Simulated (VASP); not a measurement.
# Si (P6_3/mmc) in VASP: a series of runs

Si is run at these levels: PBE, r2SCAN; tasks: single point.

All numbers are computed with VASP 6.6.1; they aren't measurements. Logs are shortened: lines on timing, memory, paths and dates and some standing lists are left out, and cuts for length are marked.

## Step 1: The cell of the first run

It takes space group P6_3/mmc (No. 194, hexagonal). Conventional cell: a = 3.851 Å, b = 3.851 Å, c = 6.365 Å, α = 90.00°, β = 90.00°, γ = 120.00°. Within 3.1 Å of Si (site symmetry 3m) lie 4 Si at 2.36 to 2.38 Å.

## Step 2: Single point, PBE

INCAR reads:

```
  PREC = Accurate
  ENCUT = 520
  EDIFF = 1E-6
  ISMEAR = 0
  SIGMA = 0.01
  LREAL = False
  LASPH = True
  NELM = 60
  ALGO = Normal
  ISIF = 2
  LWAVE = False
  LCHARG = False
  GGA = PE
  NBANDS = 16
```

KPOINTS reads:

```
Automatic mesh
0
Gamma
  6 6 4
```

POSCAR reads:

```
Si
1.0
    3.8512716734      0.0000000000      0.0000000000
   -1.9256358367      3.3352991060      0.0000000000
    0.0000000000      0.0000000000      6.3647391501
Si
4
Direct
    0.3333333333      0.6666666667      0.0629339171
    0.6666666667      0.3333333333      0.5629339171
    0.3333333333      0.6666666667      0.4370660829
    0.6666666667      0.3333333333      0.9370660829
```

Potentials or basis: VASP PAW PBE potentials, release 64 (Si).

The run is started by

```
$ cat potpaw_PBE.64/Si/POTCAR > POTCAR
$ mpirun -np 1 vasp_std > vasp.out
```

OUTCAR:

```text
PREC = Accurate
   ENCUT = 520
   EDIFF = 1E-6
   ISMEAR = 0
   LREAL = False
   LASPH = True
   NELM = 60
   ISIF = 2
   GGA = PE

 ion  position               nearest neighbor table
   1  0.333  0.667  0.063-   4 2.36   4 2.36   4 2.36   3 2.38
   2  0.667  0.333  0.563-   3 2.36   3 2.36   3 2.36   4 2.38
   3  0.333  0.667  0.437-   2 2.36   2 2.36   2 2.36   1 2.38
   4  0.667  0.333  0.937-   1 2.36   1 2.36   1 2.36   2 2.38

  LATTYP: Found a hexagonal cell.
 ALAT       =     3.8512716734
 C/A-ratio  =     1.6526331274

  Lattice vectors:

 A1 = (   3.8512716734,   0.0000000000,   0.0000000000)
 A2 = (  -1.9256358367,   3.3352991060,   0.0000000000)
 A3 = (   0.0000000000,   0.0000000000,   6.3647391501)

Analysis of symmetry for initial positions (statically):
=====================================================================
 Subroutine PRICEL returns:
 Original cell was already a primitive cell.

 Routine SETGRP: Setting up the symmetry group for a
 hexagonal supercell.

 Subroutine GETGRP returns: Found 24 space group operations
 (whereof 12 operations were pure point group operations)
 out of a pool of 24 trial point group operations.

The static configuration has the point symmetry D_3d.
 The point group associated with its full space group is D_6h.

Analysis of symmetry for dynamics (positions and initial velocities):
=====================================================================
 Subroutine PRICEL returns:
 Original cell was already a primitive cell.

 Routine SETGRP: Setting up the symmetry group for a
 hexagonal supercell.

 Subroutine GETGRP returns: Found 24 space group operations
 (whereof 12 operations were pure point group operations)
 out of a pool of 24 trial point group operations.

The dynamic configuration has the point symmetry D_3d.
 The point group associated with its full space group is D_6h.

 Subroutine INISYM returns: Found 24 space group operations
 (whereof 12 operations are pure point group operations),
 and found     1 'primitive' translations

----------------------------------------------------------------------------------------

                                     Primitive cell

  volume of cell :      81.7560

  direct lattice vectors                    reciprocal lattice vectors
     3.851271673  0.000000000  0.000000000     0.259654495  0.149911592  0.000000000
    -1.925635837  3.335299106  0.000000000     0.000000000  0.299823185  0.000000000
     0.000000000  0.000000000  6.364739150     0.000000000  0.000000000  0.157115630

  length of vectors
     3.851271673  3.851271673  6.364739150     0.299823185  0.299823185  0.157115630

  position of ions in fractional coordinates (direct lattice)
     0.333333333  0.666666667  0.062933917
     0.666666667  0.333333333  0.562933917
     0.333333333  0.666666667  0.437066083
     0.666666667  0.333333333  0.937066083

  ion indices of the primitive-cell ions
   primitive index   ion index
                 1           1
                 2           2
                 3           3
                 4           4

----------------------------------------------------------------------------------------

 KPOINTS: Automatic mesh

Automatic generation of k-mesh.
 Grid dimensions read from file:
 generate k-points for:    6    6    4

 Generating k-lattice:

  Cartesian coordinates                     Fractional coordinates (reciprocal lattice)
     0.043275749  0.024985265  0.000000000     0.166666667  0.000000000  0.000000000
     0.000000000  0.049970531  0.000000000     0.000000000  0.166666667  0.000000000
     0.000000000  0.000000000  0.039278907     0.000000000  0.000000000  0.250000000

  Length of vectors
     0.049970531  0.049970531  0.039278907

  Shift w.r.t. Gamma in fractional coordinates (k-lattice)
     0.000000000  0.000000000  0.000000000

 Subroutine IBZKPT returns following result:
 ===========================================

 Found     21 irreducible k-points:

 Following reciprocal coordinates:
            Coordinates               Weight
  0.000000  0.000000  0.000000      1.000000
  0.166667 -0.000000  0.000000      6.000000
  0.333333 -0.000000  0.000000      6.000000
  0.500000 -0.000000  0.000000      3.000000
  0.166667  0.166667  0.000000      6.000000
  0.333333  0.166667  0.000000     12.000000
[... 13 lines left out ...]
  0.333333  0.166667  0.500000     12.000000
  0.333333  0.333333  0.500000      2.000000
   k-points           NKPTS =     21   k-points in BZ     NKDIM =     21   number of bands    NBANDS=     16
   number of dos      NEDOS =    301   number of ions     NIONS =      4
   total plane-waves  NPLWV =  43200
   dimension x,y,z NGX =    30 NGY =   30 NGZ =   48
   dimension x,y,z NGXF=    60 NGYF=   60 NGZF=   96
   ions per type =               4
   NGX,Y,Z   is equivalent  to a cutoff of  12.95, 12.95, 12.54 a.u.
   NGXF,Y,Z  is equivalent  to a cutoff of  25.90, 25.90, 25.08 a.u.
 SYSTEM =  unknown system
   PREC   = accura    normal or accurate (medium, high low for compatibility)
   ISTART =      0    job   : 0-new  1-cont  2-samecut
   ICHARG =      2    charge: 1-file 2-atom 10-const
   ISPIN  =      1    spin polarized calculation?
   LNONCOLLINEAR =      F non collinear calculations
   LSORBIT =      F    spin-orbit coupling
   LASPH  =      T    aspherical Exc in radial PAW
   ENCUT  =  520.0 eV  38.22 Ry    6.18 a.u.   7.16  7.16 11.83*2*pi/ulx,y,z
   NELM   =     60;   NELMIN=  2; NELMDL= -5     # of ELM steps
   EDIFF  = 0.1E-05   stopping-criterion for ELM
   LREAL  =      F    real-space projection
   EDIFFG = 0.1E-04   stopping-criterion for IOM
   NSW    =      0    number of steps for IOM
   IBRION =     -1    ionic relax: 0-MD 1-quasi-New 2-CG
   NFREE  =      0    steps in history (QN), initial steepest desc. (CG)
   ISIF   =      2    stress and relaxation
   ISYM   =      2    0-nonsym 1-usesym 2-fastsym
   POTIM  = 0.5000    time-step for ionic-motion
   TEBEG  =    0.0;   TEEND  =   0.0 temperature during run
   PSTRESS=    0.0 pullay stress
   NELECT =      16.0000    total number of electrons
   NUPDOWN=      -1.0000    fix difference up-down
   EMIN   =  10.00;   EMAX   =-10.00  energy-range for DOS
   EFERMI =   0.00;   METHOD = LEGACY
   ISMEAR =     0;   SIGMA  =   0.01  broadening in eV -4-tet -1-fermi 0-gaus
   EFERMI_NEDOS =   21; number of points for ismear=-14 and -15
   IALGO  =     38    algorithm
   IMIX   =      4    mixing-type and parameters
     AMIX     =   0.40;   BMIX     =  1.00
     AMIX_MAG =   1.60;   BMIX_MAG =  1.00
  volume/ion in A,a.u.               =      20.44       137.93
  Fermi-wavevector in a.u.,A,eV,Ry     =   0.950477  1.796141 12.291594  0.903407
  Thomas-Fermi vector in A             =   2.078857
   LORBIT       =      0    0 simple, 1 ext, 2 COOP (PROOUT), +10 PAW based schemes
   GGA     = PE    functional components
   LHFCALC =     F    Hartree Fock is set to
   AEXX    =    0.0000 exact exchange contribution
   IVDW    =     0    specifies the selected vdW correction
   LEPSILON=     F    determine dielectric tensor
   LRPA    =     F    only Hartree local field effects (RPA)
 non-spin polarized calculation
 Gauss-broadening in eV      SIGMA  =   0.01
  energy-cutoff  :      520.00
  volume of cell :       81.76
 maximum number of plane-waves:      2223
 NGX is ok and might be reduce to    30
   NGX = 15   NGY = 15   NGZ = 23

 number of electron      16.0000001 magnetization

 Free energy of the ion-electron system (eV)
  ---------------------------------------------------
  ext. energy  EPLUGINS =         0.00000000
  ---------------------------------------------------
  free energy    TOTEN  =       -21.62994757 eV

  energy without entropy =      -21.62994757  energy(sigma->0) =      -21.62994757

 E-fermi :   5.9511     XC(G=0):  -9.3209

 val. band max:        5.8681187996   @ k =   0.0000   0.0000   0.0000
 cond. band min:       6.3188489993   @ k =   0.5000  -0.0000   0.0000
 fundamental gap:      0.4507301997
 Fermi energy:         5.9511428883

 k-point     1 :       0.0000    0.0000    0.0000
  band No.  band energies     occupation
      1      -6.2083      2.00000
      2      -3.9634      2.00000
      3      -1.2597      2.00000
      4       4.3751      2.00000
      5       4.3751      2.00000
      6       5.5325      2.00000
[... 8 lines left out ...]
     15      10.0242      0.00000
     16      11.8093      0.00000

 k-point     2 :       0.1667   -0.0000    0.0000
  band No.  band energies     occupation
      1      -5.8912      2.00000
      2      -3.6388      2.00000
      3      -1.1235      2.00000
      4       2.5256      2.00000
      5       3.8392      2.00000
      6       4.0175      2.00000
[... 8 lines left out ...]
     15      11.1383      0.00000
     16      11.4577      0.00000

 k-point     3 :       0.3333   -0.0000    0.0000
  band No.  band energies     occupation
      1      -4.9872      2.00000
      2      -2.7047      2.00000
      3      -1.4276      2.00000
      4       1.0559      2.00000
      5       1.4967      2.00000
      6       3.1330      2.00000
[... 8 lines left out ...]
     15      12.8176      0.00000
     16      12.9621      0.00000

 k-point     4 :       0.5000   -0.0000    0.0000
  band No.  band energies     occupation
      1      -4.0591      2.00000
      2      -2.4929      2.00000
      3      -1.7143      2.00000
      4      -0.0598      2.00000
      5       1.2866      2.00000
      6       2.8646      2.00000
[... 8 lines left out ...]
     15      12.3285      0.00000
     16      14.0007      0.00000

 k-point     5 :       0.1667    0.1667    0.0000
  band No.  band energies     occupation
      1      -5.2753      2.00000
      2      -3.0044      2.00000
      3      -1.1537      2.00000
      4       1.4305      2.00000
      5       2.3320      2.00000
      6       2.5583      2.00000
[... 8 lines left out ...]
     15      10.6951      0.00000
     16      12.3604      0.00000

 k-point     6 :       0.3333    0.1667    0.0000
  band No.  band energies     occupation
      1      -4.1814      2.00000
      2      -2.1539      2.00000
      3      -1.8548      2.00000
      4       0.4107      2.00000
      5       1.2638      2.00000
      6       1.8918      2.00000
[... 8 lines left out ...]
     15      12.2091      0.00000
     16      12.3573      0.00000
[... 210 lines left out ...]
 k-point    18 :       0.5000   -0.0000    0.5000
  band No.  band energies     occupation
      1      -3.3741      2.00000
      2      -3.3741      2.00000
      3      -1.3179      2.00000
      4      -1.3179      2.00000
      5       3.4536      2.00000
      6       3.4536      2.00000
[... 8 lines left out ...]
     15      13.7805      0.00000
     16      13.7805      0.00000

 k-point    19 :       0.1667    0.1667    0.5000
  band No.  band energies     occupation
      1      -4.5099      2.00000
      2      -4.5099      2.00000
      3       0.6744      2.00000
      4       0.6744      2.00000
      5       3.1310      2.00000
      6       3.1310      2.00000
[... 8 lines left out ...]
     15      11.4216      0.00000
     16      11.4216      0.00000

 k-point    20 :       0.3333    0.1667    0.5000
  band No.  band energies     occupation
      1      -3.4726      2.00000
      2      -3.4726      2.00000
      3      -0.9264      2.00000
      4      -0.9264      2.00000
      5       2.3369      2.00000
      6       2.3369      2.00000
[... 8 lines left out ...]
     15      12.5855      0.00000
     16      12.5855      0.00000

 k-point    21 :       0.3333    0.3333    0.5000
  band No.  band energies     occupation
      1      -2.8218      2.00000
      2      -2.8218      2.00000
      3      -1.4866      2.00000
      4      -1.4866      2.00000
      5       1.4742      2.00000
      6       1.4742      2.00000
[... 8 lines left out ...]
     15      12.1561      0.00000
     16      12.1561      0.00000

------------------------ aborting loop because EDIFF is reached ----------------------------------------

  FORCE on cell =-STRESS in cart. coord.  units (eV):
  Direction    XX          YY          ZZ          XY          YZ          ZX
  --------------------------------------------------------------------------------------
  -------------------------------------------------------------------------------------
  Total        0.0354828      0.0354828     -0.0885033      0.0000000     -0.0000000     -0.0000000
  in kB        0.6953581      0.6953581     -1.7344041      0.0000000     -0.0000000     -0.0000000
  external PRESSURE =      -0.1145626 kB  Pullay stress =       0.0000000 kB

 VOLUME and BASIS-vectors are now :
 -----------------------------------------------------------------------------
  energy-cutoff  :      520.00
  volume of cell :       81.76
      direct lattice vectors                 reciprocal lattice vectors
     3.851271673  0.000000000  0.000000000     0.259654495  0.149911592  0.000000000
    -1.925635837  3.335299106  0.000000000     0.000000000  0.299823185  0.000000000
     0.000000000  0.000000000  6.364739150     0.000000000  0.000000000  0.157115630

 POSITION                                       TOTAL-FORCE (eV/Angst)
 -----------------------------------------------------------------------------------
     -0.00000      2.22353      0.40056        -0.000000     -0.000000     -0.009352
      1.92564      1.11177      3.58293         0.000000      0.000000     -0.009352
     -0.00000      2.22353      2.78181        -0.000000      0.000000      0.009352
      1.92564      1.11177      5.96418        -0.000000      0.000000      0.009352
 -----------------------------------------------------------------------------------
    total drift:                               -0.000000      0.000000     -0.000000

  FREE ENERGIE OF THE ION-ELECTRON SYSTEM (eV)
  ---------------------------------------------------
  free  energy   TOTEN  =       -21.6299475678 eV

  energy  without entropy=      -21.6299475678  energy(sigma->0) =      -21.62994757
```

It took 24 s on 1 thread of Intel Xeon 6975P-C (Granite Rapids), shared host; peak memory 0.19 GiB.

What came out:

| Quantity | Value |
| --- | --- |
| Free energy | -21.6299 eV |
| Pressure | 0.0 GPa |
| Largest force | 0.009 eV/Å |
| Band gap on the k mesh | 0.45 eV (least direct gap 0.99 eV) |

Forces on the atoms (eV/Å):
```
Si   0.000  0.000 -0.009
Si   0.000  0.000 -0.009
Si   0.000  0.000  0.009
Si   0.000  0.000  0.009
```

Levels at points of the mesh, in eV from the valence-band top:
```tsv
k point	band 6	band 7	band 8	band 9	band 10	band 11
(0.00, 0.00, 0.00)	-0.34	0.00	0.00	0.99	2.01	2.01
(0.50, 0.00, 0.00)	-3.00	-2.92	-1.42	0.45	2.32	3.02
(0.00, 0.00, 0.50)	-0.91	-0.91	-0.91	1.77	1.77	2.98
(0.50, 0.00, 0.50)	-2.41	-2.38	-2.38	0.92	0.92	1.70
```

A k mesh can miss the band edges.

## Step 3: Single point, PBE (21.05 Å³/atom)

INCAR reads:

```
ALGO     = Normal         # electronic algorithm
EDIFF    = 1E-6           # SCF threshold, eV
ENCUT    = 520            # plane-wave cutoff, eV
GGA      = PE             # functional
ISIF     = 2              # what is computed and relaxed
ISMEAR   = 0              # smearing method
LASPH    = True           # aspherical terms in the spheres
LCHARG   = False          # write CHGCAR
LREAL    = False          # projectors in reciprocal space
LWAVE    = False          # write WAVECAR
NBANDS   = 16             # bands
NELM     = 100            # most SCF steps
PREC     = Accurate       # precision mode
SIGMA    = 0.01           # smearing width, eV
```

KPOINTS reads:

```
k-points
0
Gamma
  6 6 4
```

POSCAR reads:

```
Si
1.0
    3.8894055561      0.0000000000      0.0000000000
   -1.9447027781      3.3683240172      0.0000000000
    0.0000000000      0.0000000000      6.4277604680
Si
4
Direct
    0.3333333333      0.6666666667      0.0629339171
    0.6666666667      0.3333333333      0.5629339171
    0.3333333333      0.6666666667      0.4370660829
    0.6666666667      0.3333333333      0.9370660829
```

Potentials or basis: VASP PAW PBE potentials, release 64 (Si).

The run is started by

```
$ cat potpaw_PBE.64/Si/POTCAR > POTCAR
$ mpirun -np 1 vasp_std > vasp.out
```

Run time: 22 s. Hardware: 1 thread of Intel Xeon 6975P-C (Granite Rapids), shared host; peak memory 0.19 GiB.

Results (log left out):

```
Free energy            : -21.6105 eV
Pressure               : -2.5 GPa
Largest force          : 0.020 eV/Å
Band gap on the k mesh : 0.51 eV (least direct gap 0.91 eV)
```

Forces in eV/Å, atoms in the order of the input:
```
Si   0.000  0.000 -0.020
Si   0.000  0.000 -0.020
Si   0.000  0.000  0.020
Si   0.000  0.000  0.020
```

Stress tensor (GPa, compression positive):
```
-2.40  0.00  0.00
 0.00 -2.40  0.00
 0.00  0.00 -2.65
```

Levels at points of the mesh, in eV from the valence-band top:
```tsv
k point	band 5	band 6	band 7	band 8	band 9	band 10	band 11	band 12
(0.00, 0.00, 0.00)	-1.45	-0.32	0.00	0.00	0.91	2.03	2.03	2.24
(0.50, 0.00, 0.00)	-4.44	-2.91	-2.81	-1.38	0.51	2.28	3.05	3.15
(0.00, 0.00, 0.50)	-0.88	-0.88	-0.88	-0.88	1.68	1.68	2.99	2.99
(0.50, 0.00, 0.50)	-2.35	-2.35	-2.31	-2.31	0.92	0.92	1.75	1.75
```

Caveat: the cell differs from its parent crystal (volume changed by +3%).

## Step 4: Single point, PBE (21.67 Å³/atom)

INCAR reads:

```
SYSTEM = Si
PREC = Accurate ; ENCUT = 520
EDIFF = 1E-7 ; ISMEAR = 0
SIGMA = 0.01 ; LREAL = .FALSE.
LASPH = .TRUE. ; NELM = 100
ALGO = Normal ; ISIF = 2
LWAVE = .FALSE. ; LCHARG = .FALSE.
GGA = PE ; NBANDS = 16
```

KPOINTS reads:

```
Automatic mesh
0
G
  6 6 4
  0 0 0
```

POSCAR reads:

```
Si
1.0
    3.9268059808      0.0000000000      0.0000000000
   -1.9634029904      3.4007137351      0.0000000000
    0.0000000000      0.0000000000      6.4895696489
Si
4
Direct
    0.3333333333      0.6666666667      0.0629339171
    0.6666666667      0.3333333333      0.5629339171
    0.3333333333      0.6666666667      0.4370660829
    0.6666666667      0.3333333333      0.9370660829
```

The run is started by

```
$ cat potpaw_PBE.64/Si/POTCAR > POTCAR
$ mpirun -np 1 vasp_std > vasp.out
```

Wall time 22 s (1 thread of Intel Xeon 6975P-C (Granite Rapids), shared host); peak memory 0.19 GiB.

The run converged. Its results:

```yaml
Free_energy: -21.5562 eV
Pressure: -4.6 GPa
Largest_force: 0.029 eV/Å
Band_gap_on_the_k_mesh: 0.56 eV (least direct gap 0.84 eV)
```

Forces on the atoms (eV/Å):
```
Si   0.000  0.000 -0.029
Si   0.000  0.000 -0.029
Si   0.000  0.000  0.029
Si   0.000  0.000  0.029
```

Stress tensor (GPa, compression positive):
```
-4.49  0.00  0.00
 0.00 -4.49  0.00
 0.00  0.00 -4.75
```

Levels at points of the mesh, in eV from the valence-band top:
| k point | band 5 | band 6 | band 7 | band 8 | band 9 | band 10 | band 11 | band 12 |
| --- | --- | --- | --- | --- | --- | --- | --- | --- |
| (0.00, 0.00, 0.00) | -1.41 | -0.30 | 0.00 | 0.00 | 0.84 | 2.05 | 2.05 | 2.11 |
| (0.50, 0.00, 0.00) | -4.31 | -2.83 | -2.71 | -1.34 | 0.56 | 2.23 | 3.07 | 3.17 |
| (0.00, 0.00, 0.50) | -0.85 | -0.85 | -0.85 | -0.85 | 1.60 | 1.60 | 2.99 | 2.99 |
| (0.50, 0.00, 0.50) | -2.29 | -2.29 | -2.24 | -2.24 | 0.92 | 0.92 | 1.80 | 1.80 |

Caveat: the cell differs from its parent crystal (volume changed by +6%).

(Continued in part 2 of 2.)
